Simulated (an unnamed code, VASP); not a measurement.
# B27P26 (V_P): VASP beside the unnamed code

Wanted: the spread between two codes on one cell, functional and k mesh. The structure shown is the start of the unnamed-code relaxation below; VASP solves that cell, so the two are compared at the walk's first step.

Main program and level: unnamed code; plane waves, with VASP 6.6.1 beside it; r2SCAN.

### 1. The structure

The cell holds 53 atoms: 27 B and 26 P. Its edges and angles: a = 9.623 Å, b = 9.623 Å, c = 9.623 Å, α = 60.0°, β = 60.0°, γ = 60.0°. It derives from BP (BP (F-43m)). Nearest the centre at fractional (0.250, 0.583, 0.583): B9 at 1.93 Å, B17 at 1.94 Å, B18 at 1.98 Å, B15 at 1.99 Å, P50 at 3.16 Å, P40 at 3.16 Å, P52 at 3.17 Å, P34 at 3.19 Å. The cell carries charge +3.

Structure file:

```xyz
53
Lattice="0.0000 6.8046 6.8046 6.8046 0.0000 6.8046 6.8046 6.8046 0.0000" Properties=species:S:1:pos:R:3 pbc="T T T"
B     6.7715    0.0074    6.7678
B     2.2837    9.0307    6.7824
B    11.3719   11.3489   13.5707
B     9.0300    6.8094    2.2937
B     4.4882    2.2759    2.2790
B     6.7797    4.4991    2.2904
B    11.2910    6.8041    4.5338
B     6.8499    9.0532   11.3490
B     9.0358    4.5699    4.5338
B     6.8300    9.0298    2.2716
B     9.0439    4.5710    9.0943
B    11.3709    6.8387    9.0520
B     2.2885    2.2467    4.4960
B     4.5175    4.5772    4.5582
B     6.7558    6.7939    4.5334
B    11.3418    9.0244    6.8171
B     6.8312    4.5728    6.8262
B     9.0664    6.8518    6.7893
B     6.8015    4.5324   11.2912
B     9.0436    6.8219   11.3042
B    11.3564    9.0799   11.2939
B     9.0424   11.3748    6.8253
B     4.5744    6.7723    6.8010
B     6.7879    9.1077    6.7729
B    11.3017   11.3165    9.0917
B     6.7665    6.7817    9.0498
B     9.0377    9.1080    9.0671
P     3.4303    3.3672    3.4243
P     5.6818    5.7163    3.4189
P     7.9322    7.8993    3.3722
P     5.6585    3.4411    5.6996
P    10.2205    7.9292    5.6233
P     7.9655    3.3980    7.9806
P    10.1899    5.6249    7.9268
P    12.5058    7.9426    7.8994
P     3.3613    5.6961    5.6833
P     5.6853    7.9706    5.7059
P     7.9143   10.2401    5.6987
P     5.6766    5.6502    7.9840
P     7.9574    7.9036    7.9083
P    10.2548   10.2063    7.9528
P     7.9829    5.6709   10.2301
P    10.2257    7.9782   10.2309
P    12.4544   10.2302   10.1677
P     3.3549    7.9460    7.9243
P     5.6789   10.1792    7.8978
P     7.9008   12.5076    7.9402
P     5.7065    7.9049   10.1989
P     7.9874   10.2113   10.1969
P    10.1795   12.4759   10.2487
P     7.9027    7.9040   12.4779
P    10.1583   10.2123   12.4642
P    12.4835   12.4469   12.4346
```

### 2. The unnamed code: relaxation, r2SCAN

The unnamed code runs on its PAW soft_1 files.

The two programs are compared at the cell with which this relaxation starts, whose forces are those of its first step.

input.yaml reads:

```yaml
crystal:
  lattice:
    - [0.0, 2.26818541, 2.26818541]
    - [2.26818541, 0.0, 2.26818541]
    - [2.26818541, 2.26818541, 0.0]
  atoms:
    - { symbol: B, position: [0.0, 0.0, 0.0] }
    - { symbol: P, position: [0.75, 0.75, 0.75] }
  supercell: [3, 3, 3]
  defects: [{ vacancy: 9 }]
total_charge: 3
basis:
  ecutwfc: 500
  xc_grid: 2
hamiltonian:
  xc: r2scan
  pseudopotentials: { kind: paw, paw: { folder: soft_1 } }
kpoints:
  mp_grid: { grid: [2, 2, 2], shift: [0.5, 0.5, 0.5] }
scf:
  occupations: { method: fixed }
  max_iter: 60
output:
  forces: true
  charged_corrections: { epsilon: 9.31, static_epsilon: 9.42 }
relax:
  f_tol: 0.02
  max_steps: 80
  random_displacement: { amplitude: 0.05, seed: 3617 }
checkpoint:
  write: "../qp3.relax.run"
  compress: false
  write_wavefunctions: true
  write_every: 100000
```

Command:

```sh
> dft run input.yaml --threads 4 --pin off --max-ram 7536MiB --backend cpu --events-out ev --progress --plain --runs-dir out
```

Numbers of over 12 decimals in the logs are rounded to 6 here.

Log:

```text
Engine: dft, x86_64-unknown-linux-gnu
Pseudopotentials: kind: paw
Pseudopotential: B, paw, valence charge 3, recommended cutoff 500 eV (meta_gga), soft_1/B.paw
Pseudopotential: P, paw, valence charge 5, recommended cutoff 500 eV (meta_gga), soft_1/P.paw
Functional definition: r2SCAN
  parameter k0 = 0.174
  parameter k1 = 0.065
  parameter a1 = 4.9479
  exchange = r2scan_x(k0 = k0, k1 = k1, a1 = a1)
  correlation = r2scan_c
Crystal: 53 atoms, lattice volume = 630.129 Å³
Basis set: ecut = 500 eV, 16049 PW (Γ), exchange–correlation on 144×144×144 points (8 copies of the dense FFT grid, shifted against one another)
Bands: 157, of which v1, the nominal top of the filled ones, is band 104 counted from 1 (103 counted from 0)
Symmetry: 1 space group operations
k-points: 4 of 8 (time reversal used)
Non-local potential: B, projectors of the file, l = 0: 2, l = 1: 2, l = 2: 1
Non-local potential: P, projectors of the file, l = 0: 2, l = 1: 2, l = 2: 1
PAW form: soft (Blöchl's): semilocal exchange-correlation on the pseudo side does not see the compensation charge
PAW frozen core: B, regenerated for the run's functional (the file was generated under x = pbe(κ = 0.804, μ = 0.219515), c = pbe(β = 0.066725))
PAW frozen core: P, regenerated for the run's functional (the file was generated under x = pbe(κ = 0.804, μ = 0.219515), c = pbe(β = 0.066725))
PAW one-centre angular grid: B, 302 points (default); XC on 223 of its mesh's 2233 points in the sphere
PAW one-centre angular grid: P, 302 points (default); XC on 160 Gauss nodes
Initial density: superposition of atomic densities (chi_scale 0.1, normalization cell, long waves kept (reshape's long-wave potential 0.02 eV rms))
Initial wavefunctions: pseudopotential atomic-orbital guess
Functional: x = r2scan, c = r2scan; τ floored in thin density (d = 2e-4 eV/Å³)
SCF iter   1: F=—  HF=-24020.414399 eV  |F-HF|=—  |Δ(HF+E_count)|=         —  Δρ=8.58e-2  dr2=5.40e1  dr2_τ=5.07e0  ethr=3.10e-3  ⟨swp⟩=6.0  Hψ=2475  notcnv=0  defer=196
preconditioner: auto → Resta (q_TF=auto, 2.268 Å⁻¹)  ε∞=4.5  [insulator: Δε(μ)=0.102 eV  Ē_g=11.460 eV  n_scr=136 (ndim 8)  ℏωp=21.3 eV  f_vac=0.000  ε∞_Penn≈4.5]
SCF iter   2: F=—  HF=-24010.988924 eV  |F-HF|=—  |Δ(HF+E_count)|=    9.43e0  Δρ=4.15e-2  dr2=1.05e1  dr2_τ=2.65e-1  ethr=3.10e-3  ⟨swp⟩=3.0  Hψ=1100  notcnv=0  defer=203
SCF iter   3: F=—  HF=-24010.107949 eV  |F-HF|=—  |Δ(HF+E_count)|=   8.81e-1  Δρ=1.21e-2  dr2=1.27e0  dr2_τ=5.43e-2  ethr=3.10e-3  ⟨swp⟩=3.0  Hψ=743  notcnv=0  defer=204
SCF iter   4: F=—  HF=-24010.037307 eV  |F-HF|=—  |Δ(HF+E_count)|=   7.06e-2  Δρ=2.84e-3  dr2=6.69e-2  dr2_τ=2.79e-3  ethr=6.11e-4  ⟨swp⟩=3.2  Hψ=922  notcnv=0  defer=204
SCF iter   5: F=—  HF=-24010.049795 eV  |F-HF|=—  |Δ(HF+E_count)|=   1.25e-2  Δρ=7.00e-4  dr2=2.20e-3  dr2_τ=2.11e-4  ethr=3.21e-5  ⟨swp⟩=3.2  Hψ=913  notcnv=0  defer=204
SCF iter   6: F=—  HF=-24010.050848 eV  |F-HF|=—  |Δ(HF+E_count)|=   1.05e-3  Δρ=1.80e-4  dr2=3.46e-4  dr2_τ=2.08e-5  ethr=1.06e-6  ⟨swp⟩=2.2  Hψ=1016  notcnv=0  defer=204
SCF iter   7: F=—  HF=-24010.050853 eV  |F-HF|=—  |Δ(HF+E_count)|=   5.23e-6  Δρ=3.89e-5  dr2=1.88e-5  dr2_τ=8.40e-7  ethr=1.67e-7  ⟨swp⟩=2.0  Hψ=714  notcnv=0  defer=204
SCF iter   8: F=-24010.050853 eV  HF=-24010.050854 eV  |F-HF|=5.71e-7  |Δ(HF+E_count)|=   2.83e-7  Δρ=1.08e-5  dr2=1.21e-6  dr2_τ=6.47e-8  ethr=4.81e-9  ⟨swp⟩=5.0  Hψ=1954  notcnv=0
SCF 1 converged in 8 iterations: F = -24010.050853 eV  dr2 = 1.21e-6
  greatest PAW one-centre occupation: 0.765 electrons in one spin orbital (limit 2), on the P atom at site 30 (counted from 0), in its partial waves of l = 0
relax step   1: F+E_penalty+E_count = -24010.05085316 eV  Δ(F+E_penalty+E_count) = +0.000e0 eV  max|allowed force component| = 1.844e0 eV/Å  Δτ_max = 0.0000 Å  (8 SCF iters, dr2 threshold 1.00e-5 eV, accepted)
Initial density: handed on by an earlier stage of this run
Initial wavefunctions: those handed on with the density
iter 1 solved again at ethr=9.50e-4 eV; its pass at ethr=3.10e-3 eV (dr2=1.98e0 eV) is discarded
SCF iter   1: F=—  HF=-24011.450654 eV  |F-HF|=—  |Δ(HF+E_count)|=         —  Δρ=1.08e-2  dr2=1.99e0  dr2_τ=1.78e-1  ethr=9.50e-4  ⟨swp⟩=1.2  Hψ=2287  notcnv=0  defer=202
preconditioner: auto → Resta (q_TF=auto, 2.268 Å⁻¹)  ε∞=4.6  [insulator: Δε(μ)=0.140 eV  Ē_g=11.245 eV  n_scr=136 (ndim 8)  ℏωp=21.3 eV  f_vac=0.000  ε∞_Penn≈4.6]
SCF iter   2: F=—  HF=-24011.470773 eV  |F-HF|=—  |Δ(HF+E_count)|=   2.01e-2  Δρ=6.03e-3  dr2=7.48e-1  dr2_τ=2.23e-2  ethr=9.50e-4  ⟨swp⟩=3.0  Hψ=604  notcnv=0  defer=204
SCF iter   3: F=—  HF=-24011.389358 eV  |F-HF|=—  |Δ(HF+E_count)|=   8.14e-2  Δρ=3.56e-3  dr2=7.67e-2  dr2_τ=5.95e-4  ethr=3.60e-4  ⟨swp⟩=2.2  Hψ=756  notcnv=0  defer=204
[...]
k-point 2: bands = [... 100 lower, 7.4116, 7.5517, 7.8696, 8.1161, 8.7037, 9.6053, 10.3713, 10.5118, ... 49 higher]
  k-point 3: bands = [... 100 lower, 7.4031, 7.5839, 7.8783, 8.1601, 8.7035, 9.6003, 10.3688, 10.5174, ... 49 higher]
--- Relaxed structure (14 steps of the walk, 13 accepted, 0 SCFs on fresh bases) ---
  F+E_penalty+E_count = -24012.33464924 eV   max|allowed force component| = 1.467e-2 eV/Å
  atoms:
    - { symbol: B, position: [-2.416602780800541e-5, -0.00139886, 0.00038432] }
    - { symbol: P, position: [0.249955, 0.250193, 0.249591] }
    - { symbol: B, position: [-0.000934199, -0.000590197, 0.332245] }
    - { symbol: P, position: [0.247692, 0.250866, 0.580829] }
    - { symbol: B, position: [-0.000880615, -0.000853985, 0.668735] }
    - { symbol: P, position: [0.247796, 0.250976, 0.919720] }
    - { symbol: B, position: [-0.000762215, 0.331346, 0.000178228] }
    - { symbol: P, position: [0.248004, 0.580824, 0.251054] }
    - { symbol: B, position: [0.000322103, 0.331944, 0.333546] }
    - { symbol: B, position: [-0.00073692, 0.331124, 0.668817] }
    - { symbol: P, position: [0.247959, 0.580922, 0.919414] }
    - { symbol: B, position: [-0.000696342, 0.667405, 0.000193353] }
    - { symbol: P, position: [0.247765, 0.919321, 0.251408] }
    - { symbol: B, position: [-0.000739109, 0.667472, 0.332457] }
    - { symbol: P, position: [0.247526, 0.919721, 0.580663] }
    - { symbol: B, position: [-0.043992, 0.681012, 0.681252] }
    - { symbol: P, position: [0.249221, 0.916649, 0.916728] }
    - { symbol: B, position: [0.335148, -0.00233464, -0.00158611] }
    - { symbol: P, position: [0.583939, 0.249269, 0.249414] }
    - { symbol: B, position: [0.335520, -0.000855094, 0.332324] }
    - { symbol: P, position: [0.586583, 0.250949, 0.580955] }
    - { symbol: B, position: [0.335085, -0.00259687, 0.668271] }
    - { symbol: P, position: [0.583985, 0.249283, 0.917085] }
    - { symbol: B, position: [0.335742, 0.331063, 0.000197622] }
    - { symbol: P, position: [0.586427, 0.580473, 0.251713] }
    - { symbol: B, position: [0.335617, 0.331125, 0.332458] }
    - { symbol: P, position: [0.586303, 0.580900, 0.581089] }
    - { symbol: B, position: [0.348285, 0.288274, 0.681423] }
    - { symbol: P, position: [0.583839, 0.581890, 0.916967] }
    - { symbol: B, position: [0.335211, 0.667050, -0.00138707] }
    - { symbol: P, position: [0.583764, 0.917354, 0.249255] }
    - { symbol: B, position: [0.348101, 0.680999, 0.289177] }
    - { symbol: P, position: [0.583600, 0.916634, 0.582366] }
    - { symbol: B, position: [0.348384, 0.681258, 0.681535] }
    - { symbol: P, position: [0.583786, 0.916494, 0.916933] }
    - { symbol: B, position: [0.667223, -0.00155449, 0.000460673] }
    - { symbol: P, position: [0.916745, 0.249871, 0.249869] }
    - { symbol: B, position: [0.667159, -0.00140991, 0.333214] }
    - { symbol: P, position: [0.916486, 0.250186, 0.583059] }
    - { symbol: B, position: [0.665251, -0.00234868, 0.668331] }
    - { symbol: P, position: [0.916295, 0.249277, 0.917045] }
    - { symbol: B, position: [0.667348, 0.331072, 0.000573172] }
    - { symbol: P, position: [0.916648, 0.583568, 0.249748] }
    - { symbol: B, position: [0.667008, 0.331331, 0.332419] }
    - { symbol: P, position: [0.917936, 0.580806, 0.581124] }
    - { symbol: B, position: [0.667007, 0.331058, 0.668947] }
    - { symbol: P, position: [0.918545, 0.580480, 0.919586] }
    - { symbol: B, position: [0.665343, 0.667322, -0.00146414] }
    - { symbol: P, position: [0.916131, 0.917313, 0.249251] }
    - { symbol: B, position: [0.666999, 0.667393, 0.332514] }
    - { symbol: P, position: [0.918255, 0.919326, 0.580913] }
    - { symbol: B, position: [0.665436, 0.667042, 0.668405] }
    - { symbol: P, position: [0.916137, 0.917367, 0.916869] }
```

It took 5.2 min on 4 threads of Intel Xeon Platinum 8259CL at 2.50GHz (Skylake/Cascade Lake), shared host; peak memory 2.9 GiB.

The column dr2 measures how far the density is from self-consistency, as an energy; F and HF (Harris–Foulkes) agree once it is small.

[end of part 1 of 2]

[Lines on the potential files, build, host, timing and source positions are cut from VASP's logs without a mark.]

[Logs are printed without paths, hosts, clocks, repeated set-up lines and the standing remarks that a program may print on its own settings, such as how far it seeks lower states.]

[Hosts, paths, dates, database ids (printed as entryN), source tags and the programs' standing remarks are cut or masked in the printed files.]

[VASP runs that did not converge can be left out without a line of their own.]
